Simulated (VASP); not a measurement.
# InBi (P4/nmm) in VASP: further runs

Runs on InBi. Level: r2SCAN. Tasks: single point.

All numbers are computed with VASP 6.6.1; they aren't measurements. Logs are shortened: lines on timing, memory, paths and dates and some standing lists are left out, and cuts for length are marked.

### 1 The cell of the first run

The structure is tetragonal, space group P4/nmm (No. 129). Conventional cell: a = 4.777 Å, b = 4.777 Å, c = 5.194 Å, α = 90.00°, β = 90.00°, γ = 90.00°. Within 4.1 Å of In (site symmetry -4m2) lie 8 Bi at 3.06 to 4.06 Å and 4 In at 3.38 Å. Within 4.1 Å of Bi (site symmetry 4mm) lie 8 In at 3.06 to 4.06 Å and 4 Bi at 3.64 Å.

### 2 Single point, r2SCAN

File POSCAR:

```
InBi
1.0
    4.7768591200      0.0000000000      0.0000000000
    0.0000000000      4.7768591200      0.0000000000
    0.0000000000      0.0000000000      5.1940205800
In Bi
2 2
Direct
    0.0000000000      0.0000000000      0.0000000000
    0.5000000000      0.5000000000      0.0000000000
    0.0000000000      0.5000000000      0.3682020406
    0.5000000000      0.0000000000      0.6317979594
```

File INCAR.step1:

```
PREC = Accurate
ENCUT = 520
ISMEAR = -1
SIGMA = 0.1
LREAL = False
LASPH = True
NELM = 80
NBANDS = 36
GGA = PE
ALGO = Normal
EDIFF = 1E-4
LWAVE = True
LCHARG = False
```

File INCAR.step2:

```
PREC = Accurate
ENCUT = 520
EDIFF = 1E-6
ISMEAR = -1
SIGMA = 0.1
LREAL = False
LASPH = True
NELM = 80
ALGO = Normal
ISIF = 2
LWAVE = False
LCHARG = True
METAGGA = R2SCAN
LMIXTAU = True
LELF = True
LVHAR = True
NBANDS = 36
ISTART = 1
```

File KPOINTS:

```
regular mesh
0
Gamma
  7 7 7
```

Potentials or basis: VASP PAW PBE potentials, release 64 (In_d, Bi_d).

The run is started by

```bash
cat potpaw_PBE.64/In_d/POTCAR potpaw_PBE.64/Bi_d/POTCAR > POTCAR
cp INCAR.step1 INCAR
mpirun -np 1 vasp_std > vasp.out
cp INCAR.step2 INCAR
mpirun -np 1 vasp_std > vasp.out
```

OUTCAR:

```text
PREC = Accurate
   ENCUT = 520
   EDIFF = 1E-6
   ISMEAR = -1
   LREAL = False
   LASPH = True
   NELM = 80
   ISIF = 2
   METAGGA = R2SCAN
   ISTART = 1

 ion  position               nearest neighbor table
   1  0.000  0.000  0.000-   4 3.06   4 3.06   3 3.06   3 3.06   2 3.38   2 3.38   2 3.38   2 3.38

   2  0.500  0.500  0.000-   4 3.06   4 3.06   3 3.06   3 3.06   1 3.38   1 3.38   1 3.38   1 3.38

   3  0.000  0.500  0.368-   1 3.06   2 3.06   1 3.06   2 3.06   4 3.64   4 3.64   4 3.64   4 3.64

   4  0.500  0.000  0.632-   1 3.06   2 3.06   2 3.06   1 3.06   3 3.64   3 3.64   3 3.64   3 3.64

  LATTYP: Found a simple tetragonal cell.
 ALAT       =     4.7768591200
 C/A-ratio  =     1.0873296552

  Lattice vectors:

 A1 = (   4.7768591200,   0.0000000000,   0.0000000000)
 A2 = (   0.0000000000,   4.7768591200,   0.0000000000)
 A3 = (   0.0000000000,   0.0000000000,   5.1940205800)

Analysis of symmetry for initial positions (statically):
=====================================================================
 Subroutine PRICEL returns:
 Original cell was already a primitive cell.

 Routine SETGRP: Setting up the symmetry group for a
 simple tetragonal supercell.

 Subroutine GETGRP returns: Found 16 space group operations
 (whereof  8 operations were pure point group operations)
 out of a pool of 16 trial point group operations.

The static configuration has the point symmetry D_2d.
 The point group associated with its full space group is D_4h.

Analysis of symmetry for dynamics (positions and initial velocities):
=====================================================================
 Subroutine PRICEL returns:
 Original cell was already a primitive cell.

 Routine SETGRP: Setting up the symmetry group for a
 simple tetragonal supercell.

 Subroutine GETGRP returns: Found 16 space group operations
 (whereof  8 operations were pure point group operations)
 out of a pool of 16 trial point group operations.

The dynamic configuration has the point symmetry D_2d.
 The point group associated with its full space group is D_4h.

 Subroutine INISYM returns: Found 16 space group operations
 (whereof  8 operations are pure point group operations),
 and found     1 'primitive' translations

----------------------------------------------------------------------------------------

                                     Primitive cell

  volume of cell :     118.5192

  direct lattice vectors                    reciprocal lattice vectors
     4.776859120  0.000000000  0.000000000     0.209342577  0.000000000  0.000000000
     0.000000000  4.776859120  0.000000000     0.000000000  0.209342577  0.000000000
     0.000000000  0.000000000  5.194020580     0.000000000  0.000000000  0.192529079

  length of vectors
     4.776859120  4.776859120  5.194020580     0.209342577  0.209342577  0.192529079

  position of ions in fractional coordinates (direct lattice)
     0.000000000  0.000000000  0.000000000
     0.500000000  0.500000000  0.000000000
     0.000000000  0.500000000  0.368202041
     0.500000000  0.000000000  0.631797959

  ion indices of the primitive-cell ions
   primitive index   ion index
                 1           1
                 2           2
                 3           3
                 4           4

----------------------------------------------------------------------------------------

 KPOINTS: regular mesh

Automatic generation of k-mesh.
 Grid dimensions read from file:
 generate k-points for:    7    7    7

 Generating k-lattice:

  Cartesian coordinates                     Fractional coordinates (reciprocal lattice)
     0.029906082  0.000000000  0.000000000     0.142857143  0.000000000  0.000000000
     0.000000000  0.029906082  0.000000000     0.000000000  0.142857143  0.000000000
     0.000000000  0.000000000  0.027504154     0.000000000  0.000000000  0.142857143

  Length of vectors
     0.029906082  0.029906082  0.027504154

  Shift w.r.t. Gamma in fractional coordinates (k-lattice)
     0.000000000  0.000000000  0.000000000

 Subroutine IBZKPT returns following result:
 ===========================================

 Found     40 irreducible k-points:

 Following reciprocal coordinates:
            Coordinates               Weight
  0.000000  0.000000  0.000000      1.000000
  0.142857  0.000000  0.000000      4.000000
  0.285714  0.000000  0.000000      4.000000
  0.428571  0.000000  0.000000      4.000000
  0.142857  0.142857  0.000000      4.000000
  0.285714  0.142857  0.000000      8.000000
[... 16 lines left out ...]
  0.285714  0.000000  0.285714      8.000000
  0.428571  0.000000  0.285714      8.000000
 [... further k-points ...]
   k-points           NKPTS =     40   k-points in BZ     NKDIM =     40   number of bands    NBANDS=     36
   number of dos      NEDOS =    301   number of ions     NIONS =      4
   total plane-waves  NPLWV =  51840
   dimension x,y,z NGX =    36 NGY =   36 NGZ =   40
   dimension x,y,z NGXF=    72 NGYF=   72 NGZF=   80
   ions per type =               2   2
   NGX,Y,Z   is equivalent  to a cutoff of  12.53, 12.53, 12.80 a.u.
   NGXF,Y,Z  is equivalent  to a cutoff of  25.06, 25.06, 25.61 a.u.
 SYSTEM =  unknown system
   PREC   = accura    normal or accurate (medium, high low for compatibility)
   ISTART =      1    job   : 0-new  1-cont  2-samecut
   ICHARG =      0    charge: 1-file 2-atom 10-const
   ISPIN  =      1    spin polarized calculation?
   LNONCOLLINEAR =      F non collinear calculations
   LSORBIT =      F    spin-orbit coupling
   LASPH  =      T    aspherical Exc in radial PAW
   ENCUT  =  520.0 eV  38.22 Ry    6.18 a.u.   8.88  8.88  9.66*2*pi/ulx,y,z
   NELM   =     80;   NELMIN=  2; NELMDL=  0     # of ELM steps
   EDIFF  = 0.1E-05   stopping-criterion for ELM
   LREAL  =      F    real-space projection
   EDIFFG = 0.1E-04   stopping-criterion for IOM
   NSW    =      0    number of steps for IOM
   IBRION =     -1    ionic relax: 0-MD 1-quasi-New 2-CG
   NFREE  =      0    steps in history (QN), initial steepest desc. (CG)
   ISIF   =      2    stress and relaxation
   ISYM   =      2    0-nonsym 1-usesym 2-fastsym
   POTIM  = 0.5000    time-step for ionic-motion
   TEBEG  =    0.0;   TEEND  =   0.0 temperature during run
   PSTRESS=    0.0 pullay stress
   NELECT =      56.0000    total number of electrons
   NUPDOWN=      -1.0000    fix difference up-down
   EMIN   =  10.00;   EMAX   =-10.00  energy-range for DOS
   EFERMI =   0.00;   METHOD = LEGACY
   ISMEAR =    -1;   SIGMA  =   0.10  broadening in eV -4-tet -1-fermi 0-gaus
   EFERMI_NEDOS =   21; number of points for ismear=-14 and -15
   IALGO  =     38    algorithm
   IMIX   =      4    mixing-type and parameters
     AMIX     =   0.40;   BMIX     =  1.00
     AMIX_MAG =   1.60;   BMIX_MAG =  1.00
  volume/ion in A,a.u.               =      29.63       199.95
  Fermi-wavevector in a.u.,A,eV,Ry     =   1.275091  2.409573 22.121143  1.625858
  Thomas-Fermi vector in A             =   2.407823
   LORBIT       =      0    0 simple, 1 ext, 2 COOP (PROOUT), +10 PAW based schemes
   METAGGA = R2SCAN    functional components
   LHFCALC =     F    Hartree Fock is set to
   AEXX    =    0.0000 exact exchange contribution
   IVDW    =     0    specifies the selected vdW correction
   LEPSILON=     F    determine dielectric tensor
   LRPA    =     F    only Hartree local field effects (RPA)
 non-spin polarized calculation
  energy-cutoff  :      520.00
  volume of cell :      118.52
 maximum number of plane-waves:      3214
 NGX is ok and might be reduce to    36
   NGX = 17   NGY = 17   NGZ = 19

 number of electron      56.0000042 magnetization

 Free energy of the ion-electron system (eV)
  ---------------------------------------------------
  ext. energy  EPLUGINS =         0.00000000
  ---------------------------------------------------
  free energy    TOTEN  =      -162.23127746 eV

  energy without entropy =     -162.20047157  energy(sigma->0) =     -162.21587451

 E-fermi :   7.0816     XC(G=0): -10.7181

 val. band max:        7.0787228413   @ k =   0.2857   0.1429   0.0000
 cond. band min:       7.0841146238   @ k =   0.4286   0.0000   0.4286
 fundamental gap:      0.0053917825
 Fermi energy:         7.0816225135

 k-point     1 :       0.0000    0.0000    0.0000
  band No.  band energies     occupation
      1     -16.1872      2.00000
      2     -16.1783      2.00000
      3     -16.1568      2.00000
      4     -16.1568      2.00000
      5     -16.1379      2.00000
      6     -16.1379      2.00000
[... 28 lines left out ...]
     35      13.6446      0.00000
     36      13.6490      0.00000

 k-point     2 :       0.1429    0.0000    0.0000
  band No.  band energies     occupation
      1     -16.1875      2.00000
      2     -16.1755      2.00000
      3     -16.1593      2.00000
      4     -16.1588      2.00000
      5     -16.1458      2.00000
      6     -16.1333      2.00000
[... 28 lines left out ...]
     35      13.0384      0.00000
     36      13.3907      0.00000

 k-point     3 :       0.2857    0.0000    0.0000
  band No.  band energies     occupation
      1     -16.1863      2.00000
      2     -16.1705      2.00000
      3     -16.1659      2.00000
      4     -16.1581      2.00000
      5     -16.1562      2.00000
      6     -16.1291      2.00000
[... 28 lines left out ...]
     35      12.5346      0.00000
     36      13.6088      0.00000

 k-point     4 :       0.4286    0.0000    0.0000
  band No.  band energies     occupation
      1     -16.1819      2.00000
      2     -16.1744      2.00000
      3     -16.1683      2.00000
      4     -16.1641      2.00000
      5     -16.1487      2.00000
      6     -16.1377      2.00000
[... 28 lines left out ...]
     35      12.5359      0.00000
     36      12.7426      0.00000

 k-point     5 :       0.1429    0.1429    0.0000
  band No.  band energies     occupation
      1     -16.1871      2.00000
      2     -16.1727      2.00000
      3     -16.1639      2.00000
      4     -16.1562      2.00000
      5     -16.1436      2.00000
      6     -16.1389      2.00000
[... 655 lines left out ...]
 k-point    22 :       0.1429    0.0000    0.2857
  band No.  band energies     occupation
      1     -16.1867      2.00000
      2     -16.1744      2.00000
      3     -16.1590      2.00000
      4     -16.1581      2.00000
      5     -16.1457      2.00000
      6     -16.1335      2.00000
[... 28 lines left out ...]
     35      12.9461      0.00000
     36      13.4372      0.00000

 k-point    23 :       0.2857    0.0000    0.2857
  band No.  band energies     occupation
      1     -16.1863      2.00000
      2     -16.1703      2.00000
      3     -16.1660      2.00000
      4     -16.1572      2.00000
      5     -16.1558      2.00000
      6     -16.1294      2.00000
[... 28 lines left out ...]
     35      11.7068      0.00000
     36      13.3090      0.00000

 k-point    24 :       0.4286    0.0000    0.2857
  band No.  band energies     occupation
      1     -16.1822      2.00000
      2     -16.1748      2.00000
      3     -16.1685      2.00000
      4     -16.1642      2.00000
      5     -16.1477      2.00000
      6     -16.1373      2.00000
[... 28 lines left out ...]
     35      12.7114      0.00000
     36      14.2896      0.00000

 [... further k-points ...]
[... 5 lines left out ...]
  --------------------------------------------------------------------------------------
  -------------------------------------------------------------------------------------
  Total        1.9820631      1.9820631      1.4395139      0.0000000      0.0000000      0.0000000
  in kB       26.7941221     26.7941221     19.4597801      0.0000000      0.0000000      0.0000000
  external PRESSURE =      24.3493414 kB  Pullay stress =       0.0000000 kB

 VOLUME and BASIS-vectors are now :
 -----------------------------------------------------------------------------
  energy-cutoff  :      520.00
  volume of cell :      118.52
      direct lattice vectors                 reciprocal lattice vectors
     4.776859120  0.000000000  0.000000000     0.209342577  0.000000000  0.000000000
     0.000000000  4.776859120  0.000000000     0.000000000  0.209342577  0.000000000
     0.000000000  0.000000000  5.194020580     0.000000000  0.000000000  0.192529079

 POSITION                                       TOTAL-FORCE (eV/Angst)
 -----------------------------------------------------------------------------------
      0.00000      0.00000      0.00000        -0.000000     -0.000000      0.000000
      2.38843      2.38843      0.00000         0.000000     -0.000000      0.000000
      0.00000      2.38843      1.91245         0.000000      0.000000      0.003504
      2.38843      0.00000      3.28157        -0.000000     -0.000000     -0.003504
 -----------------------------------------------------------------------------------
    total drift:                                0.000000      0.000000     -0.000000

  FREE ENERGIE OF THE ION-ELECTRON SYSTEM (eV)
  ---------------------------------------------------
  free  energy   TOTEN  =      -162.2312774587 eV

  energy  without entropy=     -162.2004715695  energy(sigma->0) =     -162.21587451
```

Run time: 2.8 min. Hardware: 1 thread of Intel Xeon 6975P-C (Granite Rapids), shared host; peak memory 0.32 GiB.

Results:

```yaml
Free_energy: -162.2313 eV
Pressure: 2.4 GPa
Largest_force: 0.004 eV/Å
Band_gap_on_the_k_mesh: zero (bands 28 and 29 overlap by 2.02 eV)
```

Forces in eV/Å, atoms in the order of the input:
```
In   0.000  0.000  0.000
In   0.000  0.000  0.000
Bi   0.000  0.000  0.004
Bi   0.000  0.000 -0.004
```

Stress tensor (GPa, compression positive):
```
2.68 0.00 0.00
0.00 2.68 0.00
0.00 0.00 1.95
```

Caveat: the PAW data sets were made with another functional, which shifts forces and pressure a little; spin-orbit coupling is left out, which moves the levels of the heavy elements.

### 3 Single point, r2SCAN

This run uses another cell than the first one, of 30.26 Å³/atom.

File POSCAR:

```
InBi
1.0
    4.8105000900      0.0000000000      0.0000000000
    0.0000000000      4.8105000900      0.0000000000
    0.0000000000      0.0000000000      5.2305993900
In Bi
2 2
Direct
    0.0000000000      0.0000000000      0.0000000000
    0.5000000000      0.5000000000      0.0000000000
    0.0000000000      0.5000000000      0.3647021827
    0.5000000000      0.0000000000      0.6352978173
```

File INCAR.step1:

```
PREC = Accurate ; ENCUT = 520
ISMEAR = -1 ; SIGMA = 0.1
LREAL = False ; LASPH = True
NELM = 60 ; NBANDS = 36
GGA = PE ; ALGO = Normal
EDIFF = 1E-4 ; LWAVE = True
LCHARG = False
```

File INCAR.step2:

```
PREC = Accurate ; ENCUT = 520
EDIFF = 1E-7 ; ISMEAR = -1
SIGMA = 0.1 ; LREAL = False
LASPH = True ; NELM = 60
ALGO = Normal ; ISIF = 2
LWAVE = False ; LCHARG = False
METAGGA = R2SCAN ; LMIXTAU = True
NBANDS = 36 ; ISTART = 1
```

File KPOINTS:

```
Automatic mesh
0
Gamma
  7 7 7
```

Potentials or basis: VASP PAW PBE potentials, release 64 (In_d, Bi_d).

The run is started by

```bash
cat potpaw_PBE.64/In_d/POTCAR potpaw_PBE.64/Bi_d/POTCAR > POTCAR
cp INCAR.step1 INCAR
mpirun -np 1 vasp_std > vasp.out
cp INCAR.step2 INCAR
mpirun -np 1 vasp_std > vasp.out
```

Run time: 3.2 min. Hardware: 1 thread of Intel Xeon 6975P-C (Granite Rapids), shared host; peak memory 0.32 GiB.

The run converged. Its results:

- Free energy: -162.2634 eV
- Pressure: 1.5 GPa
- Band gap on the k mesh: zero (bands 28 and 29 overlap by 1.98 eV)

Forces in eV/Å, atoms in the order of the input:
```
In   0.000  0.000  0.000
In   0.000  0.000  0.000
Bi   0.000  0.000 -0.003
Bi   0.000  0.000  0.003
```

Stress tensor (GPa, compression positive):
```
1.65 0.00 0.00
0.00 1.65 0.00
0.00 0.00 1.17
```

Levels at points of the mesh, in eV from the Fermi level:
| k point | band 24 | band 25 | band 26 | band 27 | band 28 | band 29 | band 30 | band 31 | band 32 | band 33 |
| --- | --- | --- | --- | --- | --- | --- | --- | --- | --- | --- |
| (0.00, 0.00, 0.00) | -3.20 | -3.20 | -2.24 | -1.82 | 0.97 | 1.16 | 1.16 | 3.07 | 3.07 | 3.31 |

Caveat: the PAW data sets were made with another functional, which shifts forces and pressure a little; spin-orbit coupling is left out, which moves the levels of the heavy elements.

### 4 Single point, r2SCAN

This run uses another cell than the first one, of 30.89 Å³/atom.

File POSCAR:

```
InBi
1.0
    4.8436770000      0.0000000000      0.0000000000
    0.0000000000      4.8436770000      0.0000000000
    0.0000000000      0.0000000000      5.2666736300
In Bi
2 2
Direct
    0.0000000000      0.0000000000      0.0000000000
    0.5000000000      0.5000000000      0.0000000000
    0.0000000000      0.5000000000      0.3607494103
    0.5000000000      0.0000000000      0.6392505897
```

File INCAR.step1:

```
  PREC = Accurate
  ENCUT = 520
  ISMEAR = -1
  SIGMA = 0.1
  LREAL = F
  LASPH = T
  NELM = 100
  NBANDS = 36
  GGA = PE
  ALGO = Normal
  EDIFF = 1E-4
  LWAVE = T
  LCHARG = F
```

File INCAR.step2:

```
  PREC = Accurate
  ENCUT = 520
  EDIFF = 1E-6
  ISMEAR = -1
  SIGMA = 0.1
  LREAL = F
  LASPH = T
  NELM = 100
  ALGO = Normal
  ISIF = 2
  LWAVE = F
  LCHARG = F
  METAGGA = R2SCAN
  LMIXTAU = T
  NBANDS = 36
  ISTART = 1
```

KPOINTS is that of step 3.

The run is started by

```bash
cat potpaw_PBE.64/In_d/POTCAR potpaw_PBE.64/Bi_d/POTCAR > POTCAR
cp INCAR.step1 INCAR
mpirun -np 1 vasp_std > vasp.out
cp INCAR.step2 INCAR
mpirun -np 1 vasp_std > vasp.out
```

Wall time 2.9 min (1 thread of Intel Xeon 6975P-C (Granite Rapids), shared host); peak memory 0.32 GiB.

It converged, with:

```yaml
Free_energy: -162.2817 eV
Pressure: 0.7 GPa
Band_gap_on_the_k_mesh: zero (bands 28 and 29 overlap by 1.94 eV)
```

Forces in eV/Å, atoms in the order of the input:
```
In   0.000  0.000  0.000
In   0.000  0.000  0.000
Bi   0.000  0.000  0.003
Bi   0.000  0.000 -0.003
```

Stress tensor (GPa, compression positive):
```
0.75 0.00 0.00
0.00 0.75 0.00
0.00 0.00 0.53
```

Levels at points of the mesh, in eV from the Fermi level:
```
           k point  band 24  band 25  band 26  band 27  band 28  band 29  band 30  band 31  band 32  band 33
(0.00, 0.00, 0.00)    -3.10    -3.10    -2.26    -1.67     0.95     1.10     1.10     3.13     3.13     3.22
```

Caveat: the PAW data sets were made with another functional, which shifts forces and pressure a little; spin-orbit coupling is left out, which moves the levels of the heavy elements.

### 5 Overview

| cell | gap on the mesh (eV) | pressure (GPa) |
| --- | --- | --- |
| a = 4.777, b = 4.777, c = 5.194 Å, 4 atoms, atomic positions A | none | 2.4 |
| a = 4.811, b = 4.811, c = 5.231 Å, 4 atoms, atomic positions B | none | 1.5 |
| a = 4.844, b = 4.844, c = 5.267 Å, 4 atoms, atomic positions C | none | 0.7 |

Alike in all rows: task single point; level r2SCAN; potentials or basis VASP PAW PBE potentials, release 64 (In_d, Bi_d); no spin polarisation; k mesh 7 × 7 × 7; cutoff (eV) 520; smearing fermi-dirac 0.1 eV.

Caveats: the PAW data sets were made with another functional, which shifts forces and pressure a little; spin-orbit coupling is left out, which moves the levels of the heavy elements.

Absolute energies hang on the potentials; compare differences alone.

The gap in the log of VASP goes by the Fermi energy; the results here count the filled bands.